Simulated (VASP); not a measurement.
# What goes wrong when the modes of CaF2 (Fluorite) are computed with a bad input, part 2 of 3

Aim: see how common mistakes in a phonon run show up, on CaF2 (Fluorite). The starting structure is a measured crystal structure from the Crystallography Open Database.

VASP 6.6.1.

## Step 2: Reference modes (continued)

Level of this step: LDA; plane waves and PAW (Ca_sv, F) (VASP).

From OUTCAR (step 2):

```text
ion  position               nearest neighbor table
   1  0.000  0.000  0.000-   2 2.31   2 2.31   2 2.31   3 2.31   3 2.31   3 2.31   3 2.31   2 2.31

  LATTYP: Found a face centered cubic cell.
 ALAT       =     5.3371533002

 Subroutine GETGRP returns: Found 48 space group operations
 (whereof 48 operations were pure point group operations)

The static configuration has the point symmetry O_h .

 Found     29 irreducible k-points:

   k-points           NKPTS =     29   k-points in BZ     NKDIM =     29   number of bands    NBANDS=     18

   dimension x,y,z NGX =    28 NGY =   28 NGZ =   28
   dimension x,y,z NGXF=    56 NGYF=   56 NGZF=   56

   ENCUT  =  520.0 eV  38.22 Ry    6.18 a.u.   7.02  7.02  7.02*2*pi/ulx,y,z

   NELECT =      24.0000    total number of electrons

 k-points in reciprocal lattice and weights: Automatic mesh
   0.00000000  0.00000000  0.00000000       0.002
   0.12500000  0.00000000  0.00000000       0.016
   0.25000000  0.00000000  0.00000000       0.016
   0.37500000  0.00000000  0.00000000       0.016
   0.50000000  0.00000000  0.00000000       0.008
   0.12500000  0.12500000  0.00000000       0.012
   0.25000000  0.12500000  0.00000000       0.047
   0.37500000  0.12500000  0.00000000       0.047
   0.50000000  0.12500000  0.00000000       0.047
[...]
-0.37500000  0.50000000  0.12500000       0.023
  -0.25000000  0.50000000  0.25000000       0.012

 average (electrostatic) potential at core
       1 -44.9586       2 -76.5042       3 -76.5042

  Total       -0.0058953     -0.0058953     -0.0058953      0.0000000      0.0000000      0.0000000
  in kB       -0.2485135     -0.2485135     -0.2485135      0.0000000      0.0000000      0.0000000
  external PRESSURE =      -0.2485135 kB  Pullay stress =       0.0000000 kB

  energy-cutoff  :      520.00
  volume of cell :       38.01
      direct lattice vectors                 reciprocal lattice vectors
     0.000000000  2.668576650  2.668576650    -0.187365800  0.187365800  0.187365800
     2.668576650  0.000000000  2.668576650     0.187365800 -0.187365800  0.187365800
     2.668576650  2.668576650  0.000000000     0.187365800  0.187365800 -0.187365800

 POSITION                                       TOTAL-FORCE (eV/Angst)
 -----------------------------------------------------------------------------------
      0.00000      0.00000      0.00000         0.000000     -0.000000      0.000000
      4.00286      4.00286      4.00286         0.000000      0.000000      0.000000
      1.33429      1.33429      1.33429        -0.000000     -0.000000     -0.000000
 -----------------------------------------------------------------------------------
    total drift:                                0.000000      0.000000      0.000000

 MACROSCOPIC STATIC DIELECTRIC TENSOR (including local field effects in DFT)
 ------------------------------------------------------
           2.358861    -0.000000     0.000000
          -0.000000     2.358861     0.000000
           0.000000    -0.000000     2.358861
 ------------------------------------------------------

 PIEZOELECTRIC TENSOR (including local field effects)  for field in x, y, z        (C/m^2)
          XX          YY          ZZ          XY          YZ          ZX
  --------------------------------------------------------------------------------
  x     0.00000     0.00000     0.00000     0.00000     0.00000     0.00000
  y     0.00000     0.00000     0.00000     0.00000     0.00000     0.00000
  z     0.00000     0.00000     0.00000     0.00000     0.00000     0.00000

 BORN EFFECTIVE CHARGES (including local field effects) (in |e|, cummulative output)
 ---------------------------------------------------------------------------------
 ion    1
    1     2.37711     0.00000     0.00000
    2     0.00000     2.37711     0.00000
    3     0.00000     0.00000     2.37711
 ion    2
    1    -1.18855     0.00000     0.00000
    2     0.00000    -1.18855     0.00000
    3     0.00000     0.00000    -1.18855
 ion    3
    1    -1.18855     0.00000     0.00000
    2     0.00000    -1.18855     0.00000
    3     0.00000     0.00000    -1.18855

 Eigenvectors and eigenvalues of the dynamical matrix
 ----------------------------------------------------

   1 f  =   10.178711 THz    63.954727 2PiTHz  339.525249 cm-1    42.095747 meV
             X         Y         Z           dx          dy          dz
      0.000000  0.000000  0.000000    -0.000000   -0.000000   -0.000000
      4.002865  4.002865  4.002865    -0.703318   -0.035831    0.063713
      1.334288  1.334288  1.334288     0.703318    0.035831   -0.063713

   2 f  =   10.178711 THz    63.954727 2PiTHz  339.525249 cm-1    42.095747 meV
             X         Y         Z           dx          dy          dz
      0.000000  0.000000  0.000000     0.000000   -0.000000    0.000000
      4.002865  4.002865  4.002865     0.063342    0.008851    0.704208
      1.334288  1.334288  1.334288    -0.063342   -0.008851   -0.704208

   3 f  =   10.178711 THz    63.954727 2PiTHz  339.525249 cm-1    42.095747 meV
             X         Y         Z           dx          dy          dz
      0.000000  0.000000  0.000000     0.000000    0.000000    0.000000
      4.002865  4.002865  4.002865     0.036482   -0.706143    0.005594
      1.334288  1.334288  1.334288    -0.036482    0.706143   -0.005594

   4 f  =    8.455248 THz    53.125890 2PiTHz  282.036717 cm-1    34.968080 meV
             X         Y         Z           dx          dy          dz
      0.000000  0.000000  0.000000     0.060997    0.047614    0.693558
      4.002865  4.002865  4.002865    -0.044267   -0.034555   -0.503330
      1.334288  1.334288  1.334288    -0.044267   -0.034555   -0.503330

   5 f  =    8.455248 THz    53.125890 2PiTHz  282.036717 cm-1    34.968080 meV
             X         Y         Z           dx          dy          dz
      0.000000  0.000000  0.000000     0.604168   -0.348047   -0.029241
      4.002865  4.002865  4.002865    -0.438458    0.252585    0.021221
      1.334288  1.334288  1.334288    -0.438458    0.252585    0.021221

   6 f  =    8.455248 THz    53.125890 2PiTHz  282.036717 cm-1    34.968080 meV
             X         Y         Z           dx          dy          dz
      0.000000  0.000000  0.000000    -0.343905   -0.602998    0.071643
      4.002865  4.002865  4.002865     0.249580    0.437609   -0.051993
      1.334288  1.334288  1.334288     0.249580    0.437609   -0.051993

   7 f/i=    0.002911 THz     0.018292 2PiTHz    0.097108 cm-1     0.012040 meV
             X         Y         Z           dx          dy          dz
      0.000000  0.000000  0.000000    -0.478435    0.445870    0.292042
      4.002865  4.002865  4.002865    -0.329627    0.307191    0.201208
      1.334288  1.334288  1.334288    -0.329627    0.307191    0.201208

   8 f/i=    0.002911 THz     0.018292 2PiTHz    0.097108 cm-1     0.012040 meV
             X         Y         Z           dx          dy          dz
      0.000000  0.000000  0.000000     0.212693   -0.200131    0.653987
      4.002865  4.002865  4.002865     0.146539   -0.137884    0.450577
      1.334288  1.334288  1.334288     0.146539   -0.137884    0.450577

   9 f/i=    0.002911 THz     0.018292 2PiTHz    0.097108 cm-1     0.012040 meV
             X         Y         Z           dx          dy          dz
      0.000000  0.000000  0.000000    -0.488724   -0.523581   -0.001279
      4.002865  4.002865  4.002865    -0.336716   -0.360731   -0.000881
      1.334288  1.334288  1.334288    -0.336716   -0.360731   -0.000881

 MACROSCOPIC STATIC DIELECTRIC TENSOR IONIC CONTRIBUTION
 ------------------------------------------------------
           4.714097    -0.000000    -0.000000
          -0.000000     4.714097    -0.000000
          -0.000000    -0.000000     4.714097
 ------------------------------------------------------

 ELASTIC MODULI CONTR FROM IONIC RELAXATION (kBar)
 Direction    XX          YY          ZZ          XY          YZ          ZX
 --------------------------------------------------------------------------------
 XX           0.0000      0.0000      0.0000      0.0000      0.0000      0.0000
 YY           0.0000      0.0000      0.0000      0.0000      0.0000      0.0000
 ZZ           0.0000      0.0000      0.0000      0.0000      0.0000      0.0000
 XY           0.0000      0.0000      0.0000   -133.3613     -0.0000      0.0000
 YZ           0.0000      0.0000      0.0000     -0.0000   -133.3613      0.0000
 ZX           0.0000      0.0000      0.0000      0.0000      0.0000   -133.3613
 --------------------------------------------------------------------------------

 PIEZOELECTRIC TENSOR IONIC CONTR  for field in x, y, z        (C/m^2)
          XX          YY          ZZ          XY          YZ          ZX
  --------------------------------------------------------------------------------
  x     0.00000     0.00000     0.00000     0.00000     0.00000     0.00000
  y     0.00000     0.00000     0.00000    -0.00000    -0.00000    -0.00000
  z     0.00000     0.00000     0.00000    -0.00000    -0.00000     0.00000
```

Energies printed during the response cycles are not total energies of the cell.

Reference: the zone-centre modes are T2g 339.5, T1u 282.0 cm⁻¹.

## Step 3: Modes with finite displacements, else as the reference

Against step 2 the input has IBRION = 6, NFREE = 2, POTIM = 0.015 and no LEPSILON (also changed: NSW).

INCAR reads:

```
SYSTEM = CaF2
PREC = Accurate
ENCUT = 520
EDIFF = 1E-08
NELM = 100
ISMEAR = 0
SIGMA = 0.03
LREAL = .FALSE.
ALGO = Normal
GGA = CA
NBANDS = 18
LORBIT = 11
LWAVE = .FALSE.
LCHARG = .FALSE.
KPAR = 2
IBRION = 6
NFREE = 2
POTIM = 0.015
NSW = 1
ISIF = 2
```

POSCAR reads:

```
CaF2
1.0
    0.0000000000      2.6685766501      2.6685766501
    2.6685766501      0.0000000000      2.6685766501
    2.6685766501      2.6685766501      0.0000000000
Ca F
1 2
Direct
    0.0000000000      0.0000000000      0.0000000000
    0.7500000000      0.7500000000      0.7500000000
    0.2500000000      0.2500000000      0.2500000000
```

KPOINTS reads:

```
Automatic mesh
0
Gamma
8 8 8
0 0 0
```

PAW data sets: Ca_sv and F (LDA family, release 64).

Started as:

```bash
$ mpirun -np 2 vasp_std
```

Log:

```text
[... set-up lines as in an earlier step ...]
 entering main loop
       N       E                     dE             d eps       ncg     rms          rms(c)
[... 15 cycles as in an earlier step ...]
   1 F= -.19007348E+02 E0= -.19007348E+02  d E =-.204624E-30
[...]
2 F= -.19006705E+02 E0= -.19006705E+02  d E =-.207234E-30
[...]
3 F= -.19006705E+02 E0= -.19006705E+02  d E =-.206470E-30
[...]
4 F= -.19006734E+02 E0= -.19006734E+02  d E =-.228854E-30
[...]
5 F= -.19006734E+02 E0= -.19006734E+02  d E =-.225834E-30
 Finite differences progress:
  Degree of freedom:   2/  2
  Displacement:        2/  2
  Total:               4/  4
```

Run time: 87 s. Hardware: 2 MPI ranks of Intel Xeon Platinum 8488C (Sapphire Rapids), shared host; peak memory 0.42 GiB; 2.9 min of CPU time.

From OUTCAR (step 3):

```text
  Total       -0.0019949     -0.0034659     -0.0034659      0.0000000     -0.0537238      0.0000000
  in kB       -0.0840956     -0.1461012     -0.1461012      0.0000000     -2.2646889      0.0000000
  external PRESSURE =      -0.1254327 kB  Pullay stress =       0.0000000 kB

 POSITION                                       TOTAL-FORCE (eV/Angst)
 -----------------------------------------------------------------------------------
      0.00000      0.00000      0.00000        -0.042756      0.000000      0.000000
      3.98786      4.00286      4.00286         0.081804      0.000000      0.000000
      1.33429      1.33429      1.33429        -0.039048      0.000000      0.000000
 -----------------------------------------------------------------------------------
    total drift:                                0.000001     -0.000000     -0.000001

  FREE ENERGIE OF THE ION-ELECTRON SYSTEM (eV)
  ---------------------------------------------------
  free  energy   TOTEN  =       -19.0067343831 eV

  energy  without entropy=      -19.0067343831  energy(sigma->0) =      -19.00673438

[... 2 parts as in an earlier step ...]

[... 1 further part left out ...]
[key lines of the parts left out:]
E-fermi :  -0.7300
```

The last energy, forces and stress in OUTCAR belong to the last displaced cell, not to that of POSCAR.

With finite displacements, else as the reference the modes are T2g 339.4, T1u 281.9 cm⁻¹; the largest shift is -0.1 cm⁻¹, in T2g, from the reference.

## Step 4: Modes with a displacement typed far too large

A slip made on purpose: a displacement typed far too large. Against step 2 the input has IBRION = 6, NFREE = 2, POTIM = 0.25 and no LEPSILON (also changed: NELM and NSW).

INCAR: that of step 3 with these lines changed.

```diff
@@ -4,3 +4,3 @@
 EDIFF = 1E-08
-NELM = 100
+NELM = 60
 ISMEAR = 0
@@ -17,3 +17,3 @@
 NFREE = 2
-POTIM = 0.015
+POTIM = 0.25
 NSW = 1
```

POSCAR is that of step 3.

KPOINTS is that of step 3.

Started as:

```bash
$ mpirun -np 2 vasp_std
```

Log:

```text
[... set-up lines as in an earlier step ...]
 entering main loop
       N       E                     dE             d eps       ncg     rms          rms(c)
[... 15 cycles as in an earlier step ...]
   1 F= -.19007348E+02 E0= -.19007348E+02  d E =-.204624E-30
[...]
2 F= -.19006705E+02 E0= -.19006705E+02  d E =-.207234E-30
[...]
3 F= -.19006705E+02 E0= -.19006705E+02  d E =-.206470E-30
[...]
4 F= -.19006734E+02 E0= -.19006734E+02  d E =-.228854E-30
[...]
5 F= -.19006734E+02 E0= -.19006734E+02  d E =-.225834E-30
 Finite differences progress:
  Degree of freedom:   2/  2
  Displacement:        2/  2
  Total:               4/  4
```

Elapsed: 80 s, on 2 MPI ranks; peak memory 0.43 GiB; 2.6 min of CPU time.

OUTCAR, selected parts (step 4):

```text
[... 6 parts as in an earlier step ...]

[... 1 further part left out ...]
[key lines of the parts left out:]
E-fermi :  -0.7300
```

With a displacement typed far too large the modes are T2g 339.4, T1u 281.9 cm⁻¹, as with finite displacements, else as the reference.

## Step 5: Modes with a loose electronic threshold

A slip made on purpose: a loose electronic threshold. Against step 2 the input has EDIFF = 1E-04, IBRION = 6, NFREE = 2, POTIM = 0.015 and no LEPSILON (also changed: NELM and NSW).

INCAR: that of step 4 with these lines changed.

```diff
@@ -3,3 +3,3 @@
 ENCUT = 520
-EDIFF = 1E-08
+EDIFF = 1E-04
 NELM = 60
@@ -17,3 +17,3 @@
 NFREE = 2
-POTIM = 0.25
+POTIM = 0.015
 NSW = 1
```

POSCAR is that of step 4.

KPOINTS is that of step 4.

Started as:

```bash
$ mpirun -np 2 vasp_std
```

Log:

```text
[... set-up lines as in an earlier step ...]
 entering main loop
       N       E                     dE             d eps       ncg     rms          rms(c)
[... 9 cycles as in an earlier step ...]
DAV:  10    -0.190073420066E+02   -0.14265E-03   -0.40068E-04  1118   0.170E-01    0.214E-02
DAV:  11    -0.190073480473E+02   -0.60407E-05   -0.23479E-05   736   0.532E-02
   1 F= -.19007348E+02 E0= -.19007348E+02  d E =-.102545E-29
[...]
2 F= -.19006703E+02 E0= -.19006703E+02  d E =-.207081E-30
[...]
3 F= -.19006704E+02 E0= -.19006704E+02  d E =-.213872E-30
[...]
4 F= -.19006732E+02 E0= -.19006732E+02  d E =-.225283E-30
[...]
5 F= -.19006731E+02 E0= -.19006731E+02  d E =-.356586E-30
 Finite differences progress:
  Degree of freedom:   2/  2
  Displacement:        2/  2
  Total:               4/  4
```

Elapsed: 41 s, on 2 MPI ranks; peak memory 0.43 GiB; 79 s of CPU time.

OUTCAR, selected parts (step 5):

```text
  Total       -0.0232863     -0.0276013     -0.0276013      0.0000000     -0.0540321      0.0000000
  in kB       -0.9816152     -1.1635141     -1.1635141      0.0000000     -2.2776827      0.0000000
  external PRESSURE =      -1.1028811 kB  Pullay stress =       0.0000000 kB

 POSITION                                       TOTAL-FORCE (eV/Angst)
 -----------------------------------------------------------------------------------
      0.00000      0.00000      0.00000        -0.047437     -0.000000     -0.000000
      3.98786      4.00286      4.00286         0.091674      0.000000      0.000000
      1.33429      1.33429      1.33429        -0.044237     -0.000000     -0.000000
 -----------------------------------------------------------------------------------
    total drift:                                0.014611     -0.000010     -0.000010

  FREE ENERGIE OF THE ION-ELECTRON SYSTEM (eV)
  ---------------------------------------------------
  free  energy   TOTEN  =       -19.0067313448 eV

  energy  without entropy=      -19.0067313448  energy(sigma->0) =      -19.00673134

[... 2 parts as in an earlier step ...]

[... 1 further part left out ...]
[key lines of the parts left out:]
E-fermi :  -0.7300
```

With a loose electronic threshold the modes are T2g 354.6, T1u 292.1 cm⁻¹; the largest shift is +15.2 cm⁻¹, in T2g, from finite displacements, else as the reference.

## Step 6: Modes with one-sided displacements

A slip made on purpose: one-sided displacements. Against step 2 the input has IBRION = 6, NFREE = 1, POTIM = 0.015 and no LEPSILON (also changed: NELM and NSW).

INCAR: that of step 5 with these lines changed.

```diff
@@ -3,3 +3,3 @@
 ENCUT = 520
-EDIFF = 1E-04
+EDIFF = 1E-08
 NELM = 60
@@ -16,3 +16,3 @@
 IBRION = 6
-NFREE = 2
+NFREE = 1
 POTIM = 0.015
```

POSCAR is that of step 5.

KPOINTS is that of step 5.

Started as:

```bash
$ mpirun -np 2 vasp_std
```

Log:

```text
[... set-up lines as in an earlier step ...]
 entering main loop
       N       E                     dE             d eps       ncg     rms          rms(c)
[... 15 cycles as in an earlier step ...]
   1 F= -.19007348E+02 E0= -.19007348E+02  d E =-.204624E-30
 Found     2 degrees of freedom:
 Finite differences POTIM= 0.01500 DOF=   2
[...]
N       E                     dE             d eps       ncg     rms          rms(c)
[... 7 cycles as in an earlier step ...]
   2 F= -.19006705E+02 E0= -.19006705E+02  d E =-.207234E-30
 Finite differences progress:
  Degree of freedom:   1/  2
  Displacement:        1/  1
  Total:               1/  2
[...]
N       E                     dE             d eps       ncg     rms          rms(c)
DAV:   1    -0.190031719169E+02    0.35331E-02   -0.19257E+00  3420   0.142E+01    0.260E-01
DAV:   2    -0.190070274668E+02   -0.38555E-02   -0.45825E-02  3480   0.211E+00    0.148E-01
DAV:   3    -0.190067963146E+02    0.23115E-03   -0.92249E-04  5656   0.266E-01    0.643E-02
DAV:   4    -0.190067324041E+02    0.63911E-04   -0.16436E-04  4004   0.135E-01    0.112E-02
DAV:   5    -0.190067346922E+02   -0.22881E-05   -0.35666E-05  4284   0.440E-02    0.561E-03
DAV:   6    -0.190067343884E+02    0.30380E-06   -0.78495E-07  4412   0.115E-02    0.206E-03
DAV:   7    -0.190067343823E+02    0.60136E-08   -0.23407E-07  3960   0.453E-03    0.592E-04
DAV:   8    -0.190067343848E+02   -0.24465E-08   -0.27290E-08  3354   0.181E-03
   3 F= -.19006734E+02 E0= -.19006734E+02  d E =-.227975E-30
 Finite differences progress:
  Degree of freedom:   2/  2
  Displacement:        1/  1
  Total:               2/  2
```

It took 46 s on 2 MPI ranks; peak memory 0.38 GiB; 91 s of CPU time.

From OUTCAR (step 6):

```text
  Total       -0.0022664     -0.0037842     -0.0037842      0.0000000      0.0537199      0.0000000
  in kB       -0.0955379     -0.1595182     -0.1595182      0.0000000      2.2645220      0.0000000
  external PRESSURE =      -0.1381915 kB  Pullay stress =       0.0000000 kB

 POSITION                                       TOTAL-FORCE (eV/Angst)
 -----------------------------------------------------------------------------------
      0.00000      0.00000      0.00000         0.042648      0.000000      0.000000
      4.01786      4.00286      4.00286        -0.081637      0.000000      0.000000
      1.33429      1.33429      1.33429         0.038989     -0.000000     -0.000000
 -----------------------------------------------------------------------------------
    total drift:                                0.000281     -0.000000     -0.000000

  FREE ENERGIE OF THE ION-ELECTRON SYSTEM (eV)
  ---------------------------------------------------
  free  energy   TOTEN  =       -19.0067343848 eV

  energy  without entropy=      -19.0067343848  energy(sigma->0) =      -19.00673438

[... 2 parts as in an earlier step ...]

[... 1 further part left out ...]
[key lines of the parts left out:]
E-fermi :  -0.7300
```

With one-sided displacements the modes are T2g 339.3, T1u 281.8 cm⁻¹; the largest shift is -0.1 cm⁻¹, in T2g, from finite displacements, else as the reference.

(Continued in part 3 of 3.)

[Lines on the potential files, build, host, timing and source positions are cut from VASP's logs without a mark.]

[Logs are printed without paths, hosts, clocks, repeated set-up lines and the standing remarks that a program may print on its own settings, such as how far it seeks lower states.]

[Hosts, paths, dates, database ids (printed as entryN), source tags and the programs' standing remarks are cut or masked in the printed files.]
